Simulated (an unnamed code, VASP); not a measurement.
# Al2O3 (amorphous Al2O3 at 3.05 g/cm^3): VASP beside the unnamed code

Wanted: the spread between two codes on one cell, functional and k mesh. Of the first pair: The structure shown is the start of the unnamed-code relaxation below; VASP solves that cell, so the two are compared at the walk's first step.

Program: the unnamed code. Level of theory: plane waves, with VASP 6.6.1 beside it; PBE. Results are calculated unless marked as measured.

## 1. The structure

The cell holds 90 atoms: 36 Al and 54 O. Its edges and angles: a = 9.997 Å, b = 9.997 Å, c = 9.997 Å, α = 90.0°, β = 90.0°, γ = 90.0°. As first built, before any earlier steps moved the atoms or strained the cell (in the runner's words): 90 atoms (36 Al, 54 O) placed at random at 3.05 g/cm^3, melted at 5000 K for 10 ps at fixed volume with the Morse and Coulomb pair potential with partial charges (Pedone, Malavasi, Menziani, Cormack and Segre, J. Phys. Chem. B 110, 11780 (2006)). Quenched from 5000 K to 300 K at 50 K/ps and fixed volume, held 5 ps, then minimised at fixed cell.

## 2. The unnamed code: relaxation, PBE

The unnamed code runs on its default PAW (the set named soft_2) files.

The two programs are compared at the cell with which this relaxation starts, whose forces are those of its first step.

Contents of input.yaml:

```yaml
crystal:
  lattice:
    - [9.9973, 0.0, 0.0]
    - [0.0, 9.9973, 0.0]
    - [0.0, 0.0, 9.9973]
  atoms:
    - { symbol: Al, position: [0.93878, 0.49719, 0.5196] }
    - { symbol: Al, position: [0.37546, 0.64822, 0.5628] }
    - { symbol: Al, position: [0.47858, 0.49674, 0.07372] }
    - { symbol: Al, position: [0.1673, 0.17558, 0.35072] }
    - { symbol: Al, position: [0.02076, 0.99935, 0.09971] }
    - { symbol: Al, position: [0.74255, 0.39364, 0.91041] }
    - { symbol: Al, position: [0.08166, 0.94562, 0.53779] }
    - { symbol: Al, position: [0.48241, 0.07654, 0.91155] }
    - { symbol: Al, position: [0.24314, 0.746, 0.07564] }
    - { symbol: Al, position: [0.26702, 0.50365, 0.31224] }
    - { symbol: Al, position: [0.08401, 0.30293, 0.12352] }
    - { symbol: Al, position: [0.64452, 0.16026, 0.39724] }
    - { symbol: Al, position: [0.93127, 0.7349, 0.70583] }
    - { symbol: Al, position: [0.02648, 0.36831, 0.80255] }
    - { symbol: Al, position: [0.29014, 0.30819, 0.88088] }
    - { symbol: Al, position: [0.72766, 0.81098, 0.91292] }
    - { symbol: Al, position: [0.7574, 0.7182, 0.22869] }
    - { symbol: Al, position: [0.2365, 0.38791, 0.60736] }
    - { symbol: Al, position: [0.54822, 0.29351, 0.67606] }
    - { symbol: Al, position: [0.26759, 0.85771, 0.32065] }
    - { symbol: Al, position: [0.02688, 0.72344, 0.29135] }
    - { symbol: Al, position: [0.52897, 0.87977, 0.45032] }
    - { symbol: Al, position: [0.3211, 0.08726, 0.5516] }
    - { symbol: Al, position: [0.54665, 0.90906, 0.17216] }
    - { symbol: Al, position: [0.60707, 0.98176, 0.70382] }
    - { symbol: Al, position: [0.81069, 0.38886, 0.2786] }
    - { symbol: Al, position: [0.80872, 0.90988, 0.48818] }
    - { symbol: Al, position: [0.95469, 0.61261, 0.98967] }
    - { symbol: Al, position: [0.87459, 0.09365, 0.85977] }
    - { symbol: Al, position: [0.90865, 0.20343, 0.54705] }
    - { symbol: Al, position: [0.56743, 0.57973, 0.36259] }
    - { symbol: Al, position: [0.45289, 0.74524, 0.86339] }
    - { symbol: Al, position: [0.20682, 0.63201, 0.81975] }
    - { symbol: Al, position: [0.66506, 0.58306, 0.67764] }
    - { symbol: Al, position: [0.72426, 0.14312, 0.1028] }
    - { symbol: Al, position: [0.1965, 0.98732, 0.84244] }
    - { symbol: O, position: [0.37997, 0.3175, 0.71212] }
    - { symbol: O, position: [0.50368, 0.91169, 0.84252] }
    - { symbol: O, position: [0.03141, 0.1057, 0.46493] }
    - { symbol: O, position: [0.90455, 0.66925, 0.14426] }
    - { symbol: O, position: [0.85122, 0.0269, 0.10453] }
    - { symbol: O, position: [0.93429, 0.37118, 0.16395] }
    - { symbol: O, position: [0.4464, 0.51073, 0.25783] }
    - { symbol: O, position: [0.09209, 0.68936, 0.70767] }
    - { symbol: O, position: [0.72351, 0.53717, 0.30498] }
    - { symbol: O, position: [0.77953, 0.22518, 0.95392] }
    - { symbol: O, position: [0.57474, 0.14901, 0.77496] }
    - { symbol: O, position: [0.11068, 0.29385, 0.949] }
    - { symbol: O, position: [0.6456, 0.47097, 0.02804] }
    - { symbol: O, position: [0.83391, 0.60489, 0.62285] }
    - { symbol: O, position: [0.58165, 0.00367, 0.3303] }
    - { symbol: O, position: [0.19906, 9.0e-05, 0.65949] }
    - { symbol: O, position: [0.11549, 0.83632, 0.41096] }
    - { symbol: O, position: [0.3791, 0.78608, 0.45818] }
    - { symbol: O, position: [0.47028, 0.01152, 0.57912] }
    - { symbol: O, position: [0.37669, 0.86479, 0.17767] }
    - { symbol: O, position: [0.93403, 0.88209, 0.60803] }
    - { symbol: O, position: [0.39103, 0.36758, 0.00078] }
    - { symbol: O, position: [0.12748, 0.62475, 0.98046] }
    - { symbol: O, position: [0.28652, 0.51647, 0.49496] }
    - { symbol: O, position: [0.19235, 0.35398, 0.26218] }
    - { symbol: O, position: [0.70959, 0.23699, 0.25066] }
    - { symbol: O, position: [0.20074, 0.45409, 0.79006] }
    - { symbol: O, position: [0.65779, 0.41716, 0.74733] }
    - { symbol: O, position: [0.84753, 0.82299, 0.34608] }
    - { symbol: O, position: [0.77326, 0.08617, 0.50202] }
    - { symbol: O, position: [0.36406, 0.6688, 0.73137] }
    - { symbol: O, position: [0.40763, 0.64703, 0.00209] }
    - { symbol: O, position: [0.24682, 0.24074, 0.50995] }
    - { symbol: O, position: [0.27868, 0.03148, 0.38218] }
    - { symbol: O, position: [0.00302, 0.58394, 0.39318] }
    - { symbol: O, position: [0.25445, 0.83642, 0.90884] }
    - { symbol: O, position: [0.54899, 0.58668, 0.5399] }
    - { symbol: O, position: [0.92392, 0.20055, 0.72663] }
    - { symbol: O, position: [0.90597, 0.46732, 0.88446] }
    - { symbol: O, position: [0.88176, 0.73436, 0.87707] }
    - { symbol: O, position: [0.86204, 0.34675, 0.45109] }
    - { symbol: O, position: [0.04532, 0.39735, 0.61899] }
    - { symbol: O, position: [0.31445, 0.11716, 0.88708] }
    - { symbol: O, position: [0.03413, 0.01845, 0.9128] }
    - { symbol: O, position: [0.75754, 0.96425, 0.82166] }
    - { symbol: O, position: [0.10504, 0.85931, 0.15034] }
    - { symbol: O, position: [0.56781, 0.06238, 0.06189] }
    - { symbol: O, position: [0.667, 0.80533, 0.07801] }
    - { symbol: O, position: [0.57023, 0.26615, 0.50764] }
    - { symbol: O, position: [0.62717, 0.69325, 0.81101] }
    - { symbol: O, position: [0.59305, 0.75189, 0.31787] }
    - { symbol: O, position: [0.6612, 0.85952, 0.57145] }
    - { symbol: O, position: [0.21922, 0.65626, 0.24136] }
    - { symbol: O, position: [0.09359, 0.13507, 0.18724] }
kpoints:
  mp_grid: { grid: [1, 1, 1] }
hamiltonian:
  xc: pbe
scf:
  occupations: { method: fermi_dirac, width: 0.025 }
output:
  forces: true
relax:
  f_tol: 0.04
  max_steps: 250
```

Command:

```bash
> dft run input.yaml --threads 4 --pin off --max-ram 8192MiB --backend cpu --events-out ev --progress --plain --runs-dir out
```

Numbers of over 12 decimals in the logs are rounded to 6 here.

Output:

```text
Engine: dft, aarch64-unknown-linux-gnu
Pseudopotentials: kind: paw
Pseudopotential: Al, paw, valence charge 3, recommended cutoff 420 eV (normal), Al.paw
Pseudopotential: O, paw, valence charge 6, recommended cutoff 420 eV (normal), O.paw
Functional definition: PBE
  parameter kappa = 0.804
  parameter beta = 0.066725
  exchange = pbe_x(kappa = kappa, mu = beta*pi^2/3)
  correlation = pbe_c(beta = beta)
Crystal: 90 atoms, lattice volume = 999.190 Å³
Basis set: ecut = 420 eV, 19549 PW (Γ), exchange–correlation on 144×144×144 points (8 copies of the dense FFT grid, shifted against one another)
Bands: 306, of which v1, the nominal top of the filled ones, is band 216 counted from 1 (215 counted from 0)
Symmetry: 1 space group operations
Space group: P1 (ITA 1), of the structure as read, at distance tolerance 1.0e-4 Å
k-points: 1
Non-local potential: Al, projectors of the file, l = 0: 2, l = 1: 2, l = 2: 1
Non-local potential: O, projectors of the file, l = 0: 2, l = 1: 2, l = 2: 1
PAW form: soft (Blöchl's): semilocal exchange-correlation on the pseudo side does not see the compensation charge
PAW one-centre angular grid: Al, 110 points (default); XC on 64 Gauss nodes
PAW one-centre angular grid: O, 110 points (default); XC on 64 Gauss nodes
Initial density: superposition of atomic densities (neutral atoms: chi_scale 0, normalization atom), corrected by the library's trained network
Initial wavefunctions: pseudopotential atomic-orbital guess
Functional: x = pbe(κ = 0.804, μ = 0.219515), c = pbe(β = 0.066725)
SCF iter   1: F=—  HF=-50114.834925 eV  |F-HF|=—  |Δ(HF+E_count)|=         —  Δρ=2.29e-3  dr2=7.31e-2  ethr=1.77e-3  ⟨swp⟩=6.0  Hψ=1370  notcnv=0  defer=39
preconditioner: auto → Resta (q_TF=auto, 2.372 Å⁻¹)  ε∞=3.4  [insulator: Δε(μ)=3.666 eV  Ē_g=15.641 eV  σ=0.025 eV  W_gap=1.00  n_scr=250 (ndim 8)  ℏωp=24.4 eV  f_vac=0.030  D(μ)=0.00/eV (n_scr^D=0)  ε∞_Penn≈3.4]
SCF iter   2: F=—  HF=-50114.830016 eV  |F-HF|=—  |Δ(HF+E_count)|=   4.91e-3  Δρ=1.25e-3  dr2=1.83e-2  ethr=1.69e-5  ⟨swp⟩=2.0  Hψ=575  notcnv=0  defer=83
SCF iter   3: F=—  HF=-50114.834106 eV  |F-HF|=—  |Δ(HF+E_count)|=   4.09e-3  Δρ=5.62e-4  dr2=4.86e-3  ethr=4.24e-6  ⟨swp⟩=2.0  Hψ=398  notcnv=0  defer=83
SCF iter   4: F=—  HF=-50114.834058 eV  |F-HF|=—  |Δ(HF+E_count)|=   4.81e-5  Δρ=1.61e-4  dr2=2.59e-4  ethr=1.12e-6  ⟨swp⟩=2.0  Hψ=393  notcnv=0  defer=83
SCF iter   5: F=—  HF=-50114.834176 eV  |F-HF|=—  |Δ(HF+E_count)|=   1.18e-4  Δρ=1.09e-4  dr2=9.09e-5  ethr=6.01e-8  ⟨swp⟩=2.0  Hψ=407  notcnv=0  defer=83
SCF iter   6: F=-50114.834173 eV  HF=-50114.834170 eV  |F-HF|=3.32e-6  |Δ(HF+E_count)|=   6.16e-6  Δρ=2.58e-5  dr2=6.45e-6  ethr=9.26e-9  ⟨swp⟩=4.0  Hψ=869  notcnv=0
SCF 1 converged in 6 iterations: F = -50114.834173 eV  dr2 = 6.45e-6
  greatest PAW one-centre occupation: 0.863 electrons in one spin orbital (limit 2), on the O atom at site 43 (counted from 0), in its partial waves of l = 0
relax step   1: F+E_penalty+E_count = -50114.83417335 eV  Δ(F+E_penalty+E_count) = +0.000e0 eV  max|allowed force component| = 1.508e0 eV/Å  Δτ_max = 0.0000 Å  (6 SCF iters, dr2 threshold 4.00e-5 eV, accepted)
Initial density: handed on by an earlier stage of this run
Initial wavefunctions: those handed on with the density
iter 1 solved again at ethr=4.63e-5 eV; its pass at ethr=3.10e-3 eV (dr2=2.00e-1 eV) is discarded
SCF iter   1: F=—  HF=-50115.693731 eV  |F-HF|=—  |Δ(HF+E_count)|=         —  Δρ=4.18e-3  dr2=2.02e-1  ethr=4.63e-5  ⟨swp⟩=1.0  Hψ=928  notcnv=0  defer=83
preconditioner: auto → Resta (q_TF=auto, 2.372 Å⁻¹)  ε∞=3.4  [insulator: Δε(μ)=3.576 eV  Ē_g=15.623 eV  σ=0.025 eV  W_gap=1.00  n_scr=250 (ndim 8)  ℏωp=24.4 eV  f_vac=0.030  D(μ)=0.00/eV (n_scr^D=0)  ε∞_Penn≈3.4]
SCF iter   2: F=—  HF=-50115.640598 eV  |F-HF|=—  |Δ(HF+E_count)|=   5.31e-2  Δρ=2.09e-3  dr2=5.05e-2  ethr=4.63e-5  ⟨swp⟩=3.0  Hψ=399  notcnv=0  defer=83
SCF iter   3: F=—  HF=-50115.628618 eV  |F-HF|=—  |Δ(HF+E_count)|=   1.20e-2  Δρ=8.33e-4  dr2=5.43e-3  ethr=1.17e-5  ⟨swp⟩=2.0  Hψ=399  notcnv=0  defer=83
SCF iter   4: F=—  HF=-50115.627461 eV  |F-HF|=—  |Δ(HF+E_count)|=   1.16e-3  Δρ=2.13e-4  dr2=3.95e-4  ethr=1.26e-6  ⟨swp⟩=2.0  Hψ=480  notcnv=0  defer=83
SCF iter   5: F=-50115.627472 eV  HF=-50115.627489 eV  |F-HF|=1.75e-5  |Δ(HF+E_count)|=   2.78e-5  Δρ=7.13e-5  dr2=4.50e-5  ethr=2.31e-8  ⟨swp⟩=2.0  Hψ=918  notcnv=0
SCF 2 converged in 5 iterations: F = -50115.627472 eV  dr2 = 4.50e-5
relax step   2: F+E_penalty+E_count = -50115.62747151 eV  Δ(F+E_penalty+E_count) = -7.933e-1 eV  max|allowed force component| = 8.358e-1 eV/Å  Δτ_max = 0.0531 Å  (5 SCF iters, dr2 threshold 1.00e-4 eV, accepted)
[... from here the SCF lines of each step are left out ...]
[...]
atom  68  O      0.00461026     0.00309823    -0.00665124
  atom  69  O     -0.00582703    -0.00440824    -0.00609505
  atom  70  O      0.00132055     0.00007918    -0.00018628
  atom  71  O      0.00384001     0.00255960    -0.01242238
  atom  72  O      0.00442558    -0.00010850    -0.00896840
  atom  73  O     -0.00405978     0.00010539     0.00094649
  atom  74  O     -0.00383868    -0.02126122     0.01854011
  atom  75  O     -0.00109948    -0.00124916     0.00998055
  atom  76  O     -0.00079974    -0.00271354    -0.00324149
  atom  77  O      0.00010320     0.00755680     0.00113756
  atom  78  O      0.00632436     0.00083342    -0.01256424
  atom  79  O     -0.00645141    -0.00014190     0.00828228
  atom  80  O      0.01376906     0.00761525    -0.01067203
  atom  81  O      0.01282676     0.00477945     0.00361705
  atom  82  O      0.00939604    -0.00965865     0.00464230
  atom  83  O     -0.00803716    -0.00111242    -0.00064550
  atom  84  O     -0.01241131    -0.00786190    -0.00744284
  atom  85  O      0.00298257    -0.00365374    -0.00150931
  atom  86  O      0.00177635     0.00799976     0.00447759
  atom  87  O     -0.00253487     0.00051990     0.00625827
  atom  88  O      0.00932260    -0.00730807    -0.00347869
  atom  89  O     -0.00428764     0.00185703     0.00616020
  atom  90  O      0.00313572    -0.00811181    -0.00800318
  max |Σ_I F_I| component: 1.40e-4 eV/Å
--- Relaxed structure (6 steps of the walk, 6 accepted, 0 SCFs on fresh bases) ---
  F+E_penalty+E_count = -50116.50029003 eV   max|allowed force component| = 2.550e-2 eV/Å
  atoms:
    - { symbol: Al, position: [0.942104, 0.500921, 0.519757] }
    - { symbol: Al, position: [0.372856, 0.647357, 0.561043] }
    - { symbol: Al, position: [0.475284, 0.492930, 0.073527] }
    - { symbol: Al, position: [0.170032, 0.177590, 0.350585] }
    - { symbol: Al, position: [0.028560, 0.999190, 0.094183] }
    - { symbol: Al, position: [0.734078, 0.400064, 0.912027] }
    - { symbol: Al, position: [0.086925, 0.952016, 0.534851] }
    - { symbol: Al, position: [0.485453, 0.078794, 0.916614] }
    - { symbol: Al, position: [0.249254, 0.743833, 0.074420] }
    - { symbol: Al, position: [0.257113, 0.504820, 0.314808] }
    - { symbol: Al, position: [0.078696, 0.303160, 0.125907] }
    - { symbol: Al, position: [0.645259, 0.162190, 0.403285] }
    - { symbol: Al, position: [0.933053, 0.736050, 0.705783] }
    - { symbol: Al, position: [0.019875, 0.357552, 0.804599] }
    - { symbol: Al, position: [0.286771, 0.303674, 0.885521] }
    - { symbol: Al, position: [0.723316, 0.812710, 0.910532] }
    - { symbol: Al, position: [0.757576, 0.720765, 0.227253] }
    - { symbol: Al, position: [0.233729, 0.381293, 0.610556] }
    - { symbol: Al, position: [0.542907, 0.291569, 0.676531] }
    - { symbol: Al, position: [0.264445, 0.856291, 0.316935] }
    - { symbol: Al, position: [0.026451, 0.725745, 0.290679] }
    - { symbol: Al, position: [0.533392, 0.879061, 0.453342] }
    - { symbol: Al, position: [0.328826, 0.088595, 0.547581] }
    - { symbol: Al, position: [0.545752, 0.907827, 0.176229] }
[...]
- { symbol: Al, position: [0.874890, 0.089829, 0.878064] }
    - { symbol: Al, position: [0.917120, 0.215461, 0.555858] }
    - { symbol: Al, position: [0.563243, 0.583422, 0.356765] }
    - { symbol: Al, position: [0.445562, 0.745656, 0.863796] }
    - { symbol: Al, position: [0.199796, 0.628062, 0.816180] }
    - { symbol: Al, position: [0.661739, 0.585252, 0.676166] }
    - { symbol: Al, position: [0.724464, 0.148645, 0.102332] }
    - { symbol: Al, position: [0.205268, 0.982833, 0.839080] }
    - { symbol: O, position: [0.370309, 0.308803, 0.715009] }
    - { symbol: O, position: [0.510620, 0.912664, 0.847317] }
    - { symbol: O, position: [0.034057, 0.112136, 0.465424] }
    - { symbol: O, position: [0.911158, 0.672590, 0.147891] }
    - { symbol: O, position: [0.855997, 0.033158, 0.072490] }
    - { symbol: O, position: [0.928682, 0.383371, 0.151745] }
    - { symbol: O, position: [0.437440, 0.506265, 0.258009] }
    - { symbol: O, position: [0.092453, 0.679148, 0.691680] }
    - { symbol: O, position: [0.724425, 0.546687, 0.299469] }
    - { symbol: O, position: [0.767730, 0.230202, 0.951002] }
    - { symbol: O, position: [0.576099, 0.148851, 0.777809] }
    - { symbol: O, position: [0.110530, 0.288529, 0.950916] }
    - { symbol: O, position: [0.646007, 0.479763, 0.036851] }
    - { symbol: O, position: [0.831871, 0.608120, 0.620968] }
    - { symbol: O, position: [0.584129, 0.00563739, 0.331278] }
    - { symbol: O, position: [0.208824, -0.00032406, 0.658379] }
    - { symbol: O, position: [0.115394, 0.831272, 0.413677] }
    - { symbol: O, position: [0.377597, 0.787215, 0.455137] }
    - { symbol: O, position: [0.479798, 0.00739216, 0.578388] }
    - { symbol: O, position: [0.373032, 0.865567, 0.170289] }
    - { symbol: O, position: [0.937895, 0.888820, 0.611028] }
    - { symbol: O, position: [0.392934, 0.355694, 0.00867328] }
    - { symbol: O, position: [0.130627, 0.622144, 0.981940] }
    - { symbol: O, position: [0.278486, 0.514323, 0.495943] }
[...]
- { symbol: O, position: [0.567292, 0.064257, 0.072724] }
    - { symbol: O, position: [0.672880, 0.808912, 0.083224] }
    - { symbol: O, position: [0.558251, 0.270794, 0.504991] }
    - { symbol: O, position: [0.621234, 0.694069, 0.812608] }
    - { symbol: O, position: [0.590309, 0.758373, 0.314027] }
    - { symbol: O, position: [0.667669, 0.855374, 0.573495] }
    - { symbol: O, position: [0.215787, 0.662552, 0.242545] }
    - { symbol: O, position: [0.090819, 0.135162, 0.189516] }
```

The job ended after 37 s (4 threads of Arm Neoverse V1, shared host; peak memory 1.1 GiB).

Reading the cycles: dr2 is the Hartree energy of the density residual (eV), the measure of convergence; HF is the Harris–Foulkes estimate of the energy, which meets the free energy F at convergence.

(Part 1 of 3 ends here.)

[Lines on the potential files, build, host, timing and source positions are cut from VASP's logs without a mark.]

[Logs are printed without paths, hosts, clocks, repeated set-up lines and the standing remarks that a program may print on its own settings, such as how far it seeks lower states.]

[Hosts, paths, dates, database ids (printed as entryN), source tags and the programs' standing remarks are cut or masked in the printed files.]

[VASP runs that did not converge can be left out without a line of their own.]
